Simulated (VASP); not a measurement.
# LuNi5: equation of state with PBE

Crystal: LuNi5.

```
Lu Ni
1.0
     4.83400    0.00000    0.00000
    -2.41700    4.18637    0.00000
     0.00000    0.00000    3.96900
Lu Ni
1 5
Direct
  0.00000 0.00000 0.00000
  0.66667 0.33333 0.00000
  0.33333 0.66667 0.00000
  0.00000 0.50000 0.50000
  0.50000 0.50000 0.50000
  0.50000 0.00000 0.50000
```

| Quantity | Value |
| --- | --- |
| Program | VASP 6.6.1 |
| Task | equation of state |
| Functional | PBE |
| Potentials or basis | VASP PAW PBE potentials, release 64 (Lu, Ni) |
| Cutoff | 520 eV |
| k mesh | 7 × 7 × 7 |
| Occupations | fermi-dirac, width 0.05 eV |
| Spin | collinear spin, ferromagnetic start |
| Starting moments | [0.0, 1.0, 1.0, 1.0, 1.0, 1.0] μB |
| Further INCAR settings | ALGO = Normal; EDIFF = 1e-07; NBANDS = 50 |

- Equilibrium volume: 13.38 Å³/atom
- Bulk modulus at fixed shape and positions: 153 GPa
- Pressure derivative of the bulk modulus: 4.6

Energy against volume, from the lowest point:
```csv
volume (Å³/atom),energy (meV/atom)
12.584,25.15
12.851,10.59
13.119,2.44
13.387,0.00
13.654,2.66
13.922,9.89
14.190,21.19
```

All runs of the series together: 23 min on 1 thread of Intel(R) Xeon(R) 6975P-C (Granite Rapids), with other jobs on the host.

Caveat: the cell was scaled at fixed shape and fractional positions, which overstates the stiffness of a crystal with free parameters, most of all of layers and chains.
